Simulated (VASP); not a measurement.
# Driving VASP from ASE on CoPtO2, part 5 of 5

Do ASE scripts that read CoPtO2 from different structure formats give one answer, and do several routes find one equilibrium volume? All runs use PBE. Left out of this account: 1 further run (fields: a reference on another mesh). The start is a computed cell from the Materials Project.

VASP 6.6.1, plane waves and PAW; the level of theory is named at each step.

So far. Step 4 (Relaxing cell and atoms (PBE, through ASE)): It ends with a largest force of 0.008 eV/Å and a pressure of -0.02 GPa. Step 5 (Equation of state by an ASE loop (PBE)): The fitted volume lies -0.01 % from the relaxed one.

### Step 8. Self-consistent run (PBE), changed input

Level of this step: PBE, spin-polarised from a ferromagnetic start (one magnetic atom a cell); plane waves and PAW (Co, Pt, O) (VASP).

A single point gives energy, forces and stress at these settings. Some settings are moved from the usual, to see what they do.

The input, INCAR:

```
SYSTEM = CoPtO2
PREC = Accurate
ENCUT = 200
EDIFF = 1E-06
NELM = 100
ISMEAR = -5
SIGMA = 0.3
LREAL = .FALSE.
ALGO = Normal
GGA = PE
NBANDS = 25
ISPIN = 2
MAGMOM = 2 0 0 0
LASPH = .TRUE.
LMAXMIX = 4
LORBIT = 11
LWAVE = .FALSE.
LCHARG = .FALSE.
KPAR = 4
ISIF = 2
KSPACING = 0.4
```

The input, POSCAR:

```
CoPtO2
1.0
    1.4122699173      2.4461232507      0.0000000000
   -1.4122699173      2.4461232507      0.0000000000
    0.0000000000     -1.6307488338      5.9393891094
Co Pt O
1 1 2
Direct
    0.5000000000      0.5000000000      0.5000000000
    0.0000000000      0.0000000000      0.0000000000
    0.8877559700      0.8877559700      0.6632679100
    0.1122440300      0.1122440300      0.3367320900
```

The projector-augmented-wave data sets are Co, Pt and O (PBE family, release 64).

The run is started by

```console
> mpirun -np 4 vasp_std
```

The program printed:

```text
[banner, memory and clock lines left out]
running    4 mpi-ranks, on    1 nodes
 distrk:  each k-point on    1 cores,    4 groups
 distr:  one band on    1 cores,    1 groups

 POSCAR found type information on POSCAR CoPtO
 POSCAR found :  3 types and       4 ions
 LDA part: xc-table for (Slater+PW92), standard interpolation
|                                                                             |
|           W    W    AA    RRRRR   N    N  II  N    N   GGGG   !!!           |
|           W    W   A  A   R    R  NN   N  II  NN   N  G    G  !!!           |
|           W    W  A    A  R    R  N N  N  II  N N  N  G       !!!           |
|           W WW W  AAAAAA  RRRRR   N  N N  II  N  N N  G  GGG   !            |
|           WW  WW  A    A  R   R   N   NN  II  N   NN  G    G                |
|           W    W  A    A  R    R  N    N  II  N    N   GGGG   !!!           |
|                                                                             |
|     Your reciprocal lattice and k-lattice belong to different lattice       |
|     classes:                                                                |
|                                                                             |
|        The reciprocal lattice is rhombohedral (trigonal),                   |
|        whereas your k-lattice is base-centered monoclinic.                  |
|                                                                             |
|     Results are often still useful ...                                      |
|                                                                             |

 INCAR ok, starting setup
 POSCAR ok, starting setup
 FFT: planning ... GRIDC
 FFT: planning ... GRID_SOFT
 FFT: planning ... GRID
 WAVECAR not read
 entering main loop
       N       E                     dE             d eps       ncg     rms          rms(c)
DAV:   1     0.930922301556E+02    0.93092E+02   -0.84661E+03  4810   0.590E+02
DAV:   2    -0.253782285950E+02   -0.11847E+03   -0.10906E+03  4882   0.191E+02
DAV:   3    -0.295190733460E+02   -0.41408E+01   -0.40948E+01  5254   0.386E+01
DAV:   4    -0.295414222693E+02   -0.22349E-01   -0.22330E-01  5095   0.292E+00
DAV:   5    -0.295416462261E+02   -0.22396E-03   -0.22471E-03  5202   0.297E-01    0.271E+01
DAV:   6    -0.388940311055E+02   -0.93524E+01   -0.52696E+01  5507   0.693E+01    0.369E+01
DAV:   7    -0.273335518429E+02    0.11560E+02   -0.23543E+01  5345   0.645E+01    0.106E+01
DAV:   8    -0.273149675762E+02    0.18584E-01   -0.25119E+00  5303   0.204E+01    0.749E+00
DAV:   9    -0.271366275142E+02    0.17834E+00   -0.63105E-01  5133   0.904E+00    0.212E+00
DAV:  10    -0.271210761654E+02    0.15551E-01   -0.85216E-02  5155   0.290E+00    0.965E-01
DAV:  11    -0.271192765838E+02    0.17996E-02   -0.10470E-02  5245   0.105E+00    0.590E-01
DAV:  12    -0.271173615115E+02    0.19151E-02   -0.19900E-03  5371   0.458E-01    0.411E-01
DAV:  13    -0.271165237819E+02    0.83773E-03   -0.15152E-03  5544   0.519E-01    0.105E-01
DAV:  14    -0.271166731071E+02   -0.14933E-03   -0.47518E-04  5372   0.167E-01    0.591E-02
DAV:  15    -0.271165938115E+02    0.79296E-04   -0.78958E-05  5052   0.118E-01    0.156E-02
DAV:  16    -0.271165883654E+02    0.54460E-05   -0.17295E-05  5450   0.394E-02    0.115E-02
DAV:  17    -0.271165914238E+02   -0.30584E-05   -0.25243E-06  4733   0.173E-02    0.345E-03
DAV:  18    -0.271165926838E+02   -0.12600E-05   -0.42685E-07  2637   0.613E-03    0.120E-03
DAV:  19    -0.271165925354E+02    0.14834E-06   -0.61741E-08  2273   0.187E-03
   1 F= -.27116593E+02 E0= -.27116593E+02  d E =0.000000E+00  mag=    -0.0000
|                                                                             |
|           W    W    AA    RRRRR   N    N  II  N    N   GGGG   !!!           |
|           W    W   A  A   R    R  NN   N  II  NN   N  G    G  !!!           |
|           W    W  A    A  R    R  N N  N  II  N N  N  G       !!!           |
|           W WW W  AAAAAA  RRRRR   N  N N  II  N  N N  G  GGG   !            |
|           WW  WW  A    A  R   R   N   NN  II  N   NN  G    G                |
|           W    W  A    A  R    R  N    N  II  N    N   GGGG   !!!           |
|                                                                             |
|     Tetrahedron method does not include variations of the Fermi             |
|     occupations, so forces and stress will be inaccurate. We suggest        |
|     using a different smearing scheme ISMEAR = 1 or 2 for metals in         |
|     relaxations.                                                            |
|                                                                             |
```

Elapsed: 13 s, on 4 MPI ranks of Intel Xeon Platinum 8259CL at 2.50GHz (Skylake/Cascade Lake), shared host; peak memory 0.55 GiB.

OUTCAR, selected parts (step 8):

```text
   k-points           NKPTS =     44   k-points in BZ     NKDIM =     44   number of bands    NBANDS=     25

   ENCUT  =  200.0 eV  14.70 Ry    3.83 a.u.   3.26  3.26  7.10*2*pi/ulx,y,z

   NELECT =      31.0000    total number of electrons

 E-fermi :   8.9351

 spin component 1
 k-point     1 :       0.0000    0.0000    0.0000
  band No.  band energies     occupation
    ...
     12       6.8504      1.00000
     13       6.8504      1.00000
     14       7.1235      1.00000
     15       7.1235      1.00000
     16       7.2716      1.00000
     17      11.1358      0.00000
     18      11.1358      0.00000
     19      11.3961      0.00000
     20      14.2514      0.00000
     21      18.1052      0.00000
    ...

 k-point     2 :       0.1429    0.0000    0.0000
  band No.  band energies     occupation
    ...
     12       6.4773      1.00000
     13       6.8876      1.00000
     14       7.2656      1.00000
     15       7.4697      1.00000
     16       7.5594      1.00000
     17      10.6196      0.00000
     18      10.9981      0.00000
     19      11.9280      0.00000
     20      15.4931      0.00000
     21      18.7256      0.00000
    ...

  Total      -45.9918065    -45.9918065    -41.6694952      0.0000000     -0.0000000      0.0000000
  in kB    -1795.6563780  -1795.6563779  -1626.9005433      0.0000000     -0.0000000      0.0000000
  external PRESSURE =   -1739.4044331 kB  Pullay stress =       0.0000000 kB

 POSITION                                       TOTAL-FORCE (eV/Angst)
 -----------------------------------------------------------------------------------
      0.00000      1.63075      2.96969         0.000000     -0.000000      0.000000
      0.00000      0.00000      0.00000        -0.000000     -0.000000      0.000000
      0.00000      3.26150      3.93941        -0.000000     -0.000000      0.710976
      0.00000     -0.00000      1.99998        -0.000000      0.000000     -0.710976
 -----------------------------------------------------------------------------------
    total drift:                                0.000000      0.000000     -0.000000

  FREE ENERGIE OF THE ION-ELECTRON SYSTEM (eV)
  ---------------------------------------------------
  free  energy   TOTEN  =       -27.1165925354 eV

  energy  without entropy=      -27.1165925354  energy(sigma->0) =      -27.11659254

 magnetization (x)
# of ion       s       p       d       tot
------------------------------------------
    1       -0.000  -0.000  -0.000  -0.000
    2       -0.000  -0.000   0.000  -0.000
    3        0.000   0.000   0.000   0.000
    4        0.000   0.000   0.000   0.000
--------------------------------------------------
tot         -0.000   0.000  -0.000  -0.000

[... 2 parts as in an earlier step ...]

[... 15 further parts left out ...]
```

The run converged; its settings lie outside those of the reference runs, so its numbers are set aside.

Settings moved from the usual: KSPACING = 0.4, ISMEAR = -5, SIGMA = 0.3 and ENCUT = 200.

With tetrahedra SIGMA is not used.

### Step 9. What came out

```
energy, ASE, structure typed into the script                : -6.60287 eV/atom
energy, ASE, structure read from a CIF with its space group : -6.61010 eV/atom
volume from VASP's own relaxation                           : 10.53 Å³/atom
volume from the fit of the ASE volume loop                  : 10.53 Å³/atom
volume from BFGS in ASE                                     : 10.53 Å³/atom
```

**Reading.** With the structure read from a CIF with its space group, ASE's run differs from the first script by -7.2 meV an atom, on the larger cell and its own mesh. The routes to the equilibrium volume agree within 0.02 %. VASP's relaxation keeps the plane waves of its start, while ASE starts VASP afresh at each cell, and a loop at fixed shape can't relax anything but the volume. A metal found without U or exact exchange in such a compound may be an artefact of the functional and of the small cell. Only the typed magnetic starts were tried, so the magnetic ground state may differ and with it the other results.

[Lines on the potential files, build, host, timing and source positions are cut from VASP's logs without a mark.]

[Logs are printed without paths, hosts, clocks, repeated set-up lines and the standing remarks that a program may print on its own settings, such as how far it seeks lower states.]

[Hosts, paths, dates, database ids (printed as entryN), source tags and the programs' standing remarks are cut or masked in the printed files.]

[A measured line is paired with the nearest computed mode of its activity, which favours agreement.]

[In band tables of VASP the shares of atoms and orbitals are scaled to a sum of 1 inside the atoms' spheres.]
